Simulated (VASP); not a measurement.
# HfTaNO3 (Pmm2) in VASP: a series of runs, part 2 of 2

VASP 6.6.1.

### Step 4. Dielectric tensor, PBEsol

Input file INCAR:

```
PREC = Accurate ; ENCUT = 400
EDIFF = 1E-4 ; ISMEAR = 0
SIGMA = 0.01 ; LREAL = False
LASPH = True ; NELM = 100
ALGO = Normal ; ISIF = 2
LWAVE = False ; LCHARG = False
GGA = PS ; LEPSILON = True
```

Input file KPOINTS:

```
regular mesh
0
Gamma
  7 7 5
```

Input file POSCAR:

```
HfTaNO3
1.0
    3.5234550000      0.0000000000      0.0000000000
    0.0000000000      3.5895890000      0.0000000000
    0.0000000000      0.0000000000      5.2942510000
Ta Hf O N
1 1 3 1
Direct
    0.5000000000      0.5000000000      0.7606720000
    0.0000000000      0.0000000000      0.2380670000
    0.0000000000      0.5000000000      0.0592110000
    0.5000000000      0.0000000000      0.4383620000
    0.0000000000      0.5000000000      0.5746100000
    0.5000000000      0.0000000000      0.9290780000
```

Potentials or basis: VASP PAW PBE potentials, release 64 (Ta_pv, Hf_pv, O, N).

On the command line:

```console
$ cat potpaw_PBE.64/Ta_pv/POTCAR potpaw_PBE.64/Hf_pv/POTCAR potpaw_PBE.64/O/POTCAR potpaw_PBE.64/N/POTCAR > POTCAR
$ mpirun -np 1 vasp_std > vasp.out
```

OUTCAR:

```text
PREC = Accurate
   ENCUT = 400
   EDIFF = 1E-4
   ISMEAR = 0
   LREAL = False
   LASPH = True
   NELM = 100
   ISIF = 2
   GGA = PS
   LEPSILON = True

 Found     48 irreducible k-points:

 Following reciprocal coordinates:
            Coordinates               Weight
  0.000000  0.000000  0.000000      1.000000
  0.142857  0.000000  0.000000      2.000000
  0.285714  0.000000  0.000000      2.000000
  0.428571  0.000000  0.000000      2.000000
  0.000000  0.142857  0.000000      2.000000
  0.142857  0.142857  0.000000      4.000000
   k-points           NKPTS =     48   k-points in BZ     NKDIM =     48   number of bands    NBANDS=     26
   number of dos      NEDOS =    301   number of ions     NIONS =      6
   total plane-waves  NPLWV =  20736
   dimension x,y,z NGX =    24 NGY =   24 NGZ =   36
   dimension x,y,z NGXF=    48 NGYF=   48 NGZF=   72
   ions per type =               1   1   3   1
   NGX,Y,Z   is equivalent  to a cutoff of  11.32, 11.12, 11.30 a.u.
   NGXF,Y,Z  is equivalent  to a cutoff of  22.65, 22.23, 22.61 a.u.
 SYSTEM =  unknown system
   PREC   = accura    normal or accurate (medium, high low for compatibility)
   ISTART =      0    job   : 0-new  1-cont  2-samecut
   ICHARG =      2    charge: 1-file 2-atom 10-const
   ISPIN  =      1    spin polarized calculation?
   LNONCOLLINEAR =      F non collinear calculations
   LSORBIT =      F    spin-orbit coupling
   LASPH  =      T    aspherical Exc in radial PAW
   ENCUT  =  400.0 eV  29.40 Ry    5.42 a.u.   5.75  5.85  8.63*2*pi/ulx,y,z
   NELM   =    100;   NELMIN=  2; NELMDL= -5     # of ELM steps
[... 298 lines left out ...]

 PIEZOELECTRIC TENSOR FIELD DIRECTION 3  (C/m^2)
 -----------------------------------------------------------------------------
    -0.02909  0.00000  0.00000
     0.00000 -0.03140  0.00000
     0.00000  0.00000  0.10695

 MACROSCOPIC STATIC DIELECTRIC TENSOR (including local field effects in DFT)
 ------------------------------------------------------
           6.698168     0.000000     0.000000
           0.000000     9.912366     0.000000
           0.000000     0.000000     5.892466
 ------------------------------------------------------

 PIEZOELECTRIC TENSOR (including local field effects)  for field in x, y, z        (e  Angst)
          XX          YY          ZZ          XY          YZ          ZX
  --------------------------------------------------------------------------------
  x     0.00000     0.00000     0.00000     0.00000     0.00000     0.59020
  y     0.00000     0.00000     0.00000     0.00000    -2.97514     0.00000
  z    -0.12160    -0.13123     0.44699     0.00000     0.00000     0.00000

 PIEZOELECTRIC TENSOR (including local field effects)  for field in x, y, z        (C/m^2)
          XX          YY          ZZ          XY          YZ          ZX
  --------------------------------------------------------------------------------
  x     0.00000     0.00000     0.00000     0.00000     0.00000     0.14122
  y     0.00000     0.00000     0.00000     0.00000    -0.71187     0.00000
  z    -0.02909    -0.03140     0.10695     0.00000     0.00000     0.00000

 BORN EFFECTIVE CHARGES (including local field effects) (in |e|, cummulative output)
 ---------------------------------------------------------------------------------
 ion    1
    1     6.71072     0.00000     0.00000
    2     0.00000     9.96468     0.00000
    3     0.00000     0.00000     4.33409
 ion    2
    1     5.78879     0.00000     0.00000
    2     0.00000     5.12646     0.00000
    3     0.00000     0.00000     5.39954
 ion    3
    1    -2.30689     0.00000     0.00000
    2     0.00000    -4.16837     0.00000
    3     0.00000     0.00000    -2.23627
 ion    4
    1    -3.61749     0.00000     0.00000
    2     0.00000    -2.19951     0.00000
    3     0.00000     0.00000    -2.87677
 ion    5
    1    -4.22375     0.00000     0.00000
    2     0.00000    -1.76120     0.00000
    3     0.00000     0.00000    -2.42032
 ion    6
    1    -2.35139     0.00000     0.00000
    2     0.00000    -6.96205     0.00000
    3     0.00000     0.00000    -2.20027
```

OSZICAR:

```text
N       E                     dE             d eps       ncg     rms          rms(c)
DAV:   1     0.287168906973E+03    0.28717E+03   -0.22249E+04  2512   0.141E+03
DAV:   2    -0.601824133644E+02   -0.34735E+03   -0.34178E+03  3292   0.390E+02
[... 13 lines left out ...]
RMM:   5    -0.946946976116E+00   -0.19959E-01   -0.10836E-02  4281   0.612E-01    0.244E-01
RMM:   6    -0.952411267810E+00   -0.54643E-02   -0.26667E-03  4178   0.237E-01    0.111E-01
RMM:   7    -0.954432919101E+00   -0.20217E-02   -0.28448E-04  4381   0.840E-02    0.552E-02
RMM:   8    -0.954655098662E+00   -0.22218E-03   -0.38098E-04  4239   0.707E-02    0.336E-02
RMM:   9    -0.954796960121E+00   -0.14186E-03   -0.27758E-05  3879   0.275E-02    0.966E-03
RMM:  10    -0.954714307779E+00    0.82652E-04    0.13970E-06  3229   0.133E-02    0.352E-03
```

stdout:

```text
POSCAR found type information on POSCAR TaHfO N
 POSCAR found :  4 types and       6 ions
 scaLAPACK will be used
 -----------------------------------------------------------------------------
|                                                                             |
|                                                                             |
|     You enforced a specific xc type in the INCAR file but a different       |
[... 28 lines left out ...]
  Direction:   1
 dielectric tensor                  component  1 :     6.698    -0.021    -0.001
 Linear response to external field, progress :
  Direction:   2
 dielectric tensor                  component  2 :    -0.020     9.912    -0.001
 Linear response to external field, progress :
  Direction:   3
 dielectric tensor                  component  3 :     0.000     0.283     5.892
 Born effective charges drift removed
```

The run converged, but some of its settings lie outside the range that counts as converged, so its numbers aren't taken as properties of the crystal.

What came out:

```
Band gap on the k mesh                  : 1.86 eV, indirect (least direct gap 1.96 eV)
Electronic dielectric tensor (diagonal) : 6.70, 9.91, 5.89
Born charges (mean of the diagonal)     : Ta +7.00; Hf +5.44; O -2.90, -2.80; N -3.84 e
```

Caveat: spin-orbit coupling is left out, which moves the levels of the heavy elements; an odd mesh through Γ misses points on the zone boundary, where band edges often lie.

### Step 5. Dielectric tensor, PBEsol

Input file INCAR:

```
PREC = Normal ; ENCUT = 400
EDIFF = 1E-8 ; ISMEAR = 0
SIGMA = 0.01 ; LREAL = False
LASPH = True ; NELM = 100
ALGO = Normal ; ISIF = 2
LWAVE = False ; LCHARG = False
GGA = PS ; LEPSILON = True
```

KPOINTS is that of step 4.

POSCAR is that of step 4.

Potentials or basis: VASP PAW PBE potentials, release 64 (Ta_pv, Hf_pv, O, N).

On the command line:

```console
$ cat potpaw_PBE.64/Ta_pv/POTCAR potpaw_PBE.64/Hf_pv/POTCAR potpaw_PBE.64/O/POTCAR potpaw_PBE.64/N/POTCAR > POTCAR
$ mpirun -np 1 vasp_std > vasp.out
```

OUTCAR:

```text
PREC = Normal
   ENCUT = 400
   EDIFF = 1E-8
   ISMEAR = 0
   LREAL = False
   LASPH = True
   NELM = 100
   ISIF = 2
   GGA = PS
   LEPSILON = True

 Found     48 irreducible k-points:

 Following reciprocal coordinates:
            Coordinates               Weight
  0.000000  0.000000  0.000000      1.000000
  0.142857  0.000000  0.000000      2.000000
  0.285714  0.000000  0.000000      2.000000
  0.428571  0.000000  0.000000      2.000000
  0.000000  0.142857  0.000000      2.000000
  0.142857  0.142857  0.000000      4.000000
   k-points           NKPTS =     48   k-points in BZ     NKDIM =     48   number of bands    NBANDS=     26
   number of dos      NEDOS =    301   number of ions     NIONS =      6
   total plane-waves  NPLWV =   9072
   dimension x,y,z NGX =    18 NGY =   18 NGZ =   28
   dimension x,y,z NGXF=    36 NGYF=   36 NGZF=   56
   ions per type =               1   1   3   1
   NGX,Y,Z   is equivalent  to a cutoff of   8.49,  8.34,  8.79 a.u.
[... 324 lines left out ...]
  --------------------------------------------------------------------------------
  x     0.00000     0.00000     0.00000     0.00000     0.00000     0.59012
  y     0.00000     0.00000     0.00000     0.00000    -2.97309     0.00000
  z    -0.12071    -0.13260     0.44568     0.00000     0.00000     0.00000

 PIEZOELECTRIC TENSOR (including local field effects)  for field in x, y, z        (C/m^2)
          XX          YY          ZZ          XY          YZ          ZX
  --------------------------------------------------------------------------------
  x     0.00000     0.00000     0.00000     0.00000     0.00000     0.14120
  y     0.00000     0.00000     0.00000     0.00000    -0.71138     0.00000
  z    -0.02888    -0.03173     0.10664     0.00000     0.00000     0.00000

 BORN EFFECTIVE CHARGES (including local field effects) (in |e|, cummulative output)
 ---------------------------------------------------------------------------------
 ion    1
    1     6.70889     0.00000     0.00000
    2     0.00000     9.96217     0.00000
    3     0.00000     0.00000     4.33596
 ion    2
    1     5.78674     0.00000     0.00000
    2     0.00000     5.12609     0.00000
    3     0.00000     0.00000     5.40029
 ion    3
    1    -2.30698     0.00000     0.00000
    2     0.00000    -4.16856     0.00000
    3     0.00000     0.00000    -2.23663
 ion    4
    1    -3.61714     0.00000     0.00000
    2     0.00000    -2.20022     0.00000
    3     0.00000     0.00000    -2.87731
 ion    5
    1    -4.22255     0.00000     0.00000
    2     0.00000    -1.76032     0.00000
    3     0.00000     0.00000    -2.42112
 ion    6
    1    -2.34896     0.00000     0.00000
    2     0.00000    -6.95916     0.00000
    3     0.00000     0.00000    -2.20120
```

OSZICAR:

```text
N       E                     dE             d eps       ncg     rms          rms(c)
DAV:   1     0.287163300880E+03    0.28716E+03   -0.22249E+04  2512   0.141E+03
[... 13 lines left out ...]
RMM:  12    -0.951728103749E+00   -0.14698E-04   -0.21866E-06  4278   0.220E-03    0.134E-03
RMM:  13    -0.951732844978E+00   -0.47412E-05   -0.49874E-07  4333   0.911E-04    0.899E-04
RMM:  14    -0.951734795654E+00   -0.19507E-05   -0.68388E-07  4318   0.607E-04    0.490E-04
RMM:  15    -0.951734386352E+00    0.40930E-06   -0.59631E-07  4458   0.444E-04    0.293E-04
RMM:  16    -0.951734266005E+00    0.12035E-06   -0.50582E-07  4359   0.367E-04    0.156E-04
RMM:  17    -0.951734013387E+00    0.25262E-06   -0.67674E-07  3838   0.274E-04    0.773E-05
RMM:  18    -0.951733832139E+00    0.18125E-06   -0.56954E-07  3949   0.268E-04    0.997E-06
```

Hardware: 1 thread of Intel Xeon Platinum 8375C at 2.90GHz (Ice Lake), shared host.

These settings aren't checked as converged: the numbers below hold their error.

What came out:

* Band gap on the k mesh: 1.86 eV, indirect (least direct gap 1.96 eV)
* Electronic dielectric tensor (diagonal): 6.70, 9.91, 5.89
* Born charges (mean of the diagonal): Ta +7.00; Hf +5.44; O -2.90, -2.80; N -3.84 e

Caveat: spin-orbit coupling is left out, which moves the levels of the heavy elements; an odd mesh through Γ misses points on the zone boundary, where band edges often lie.
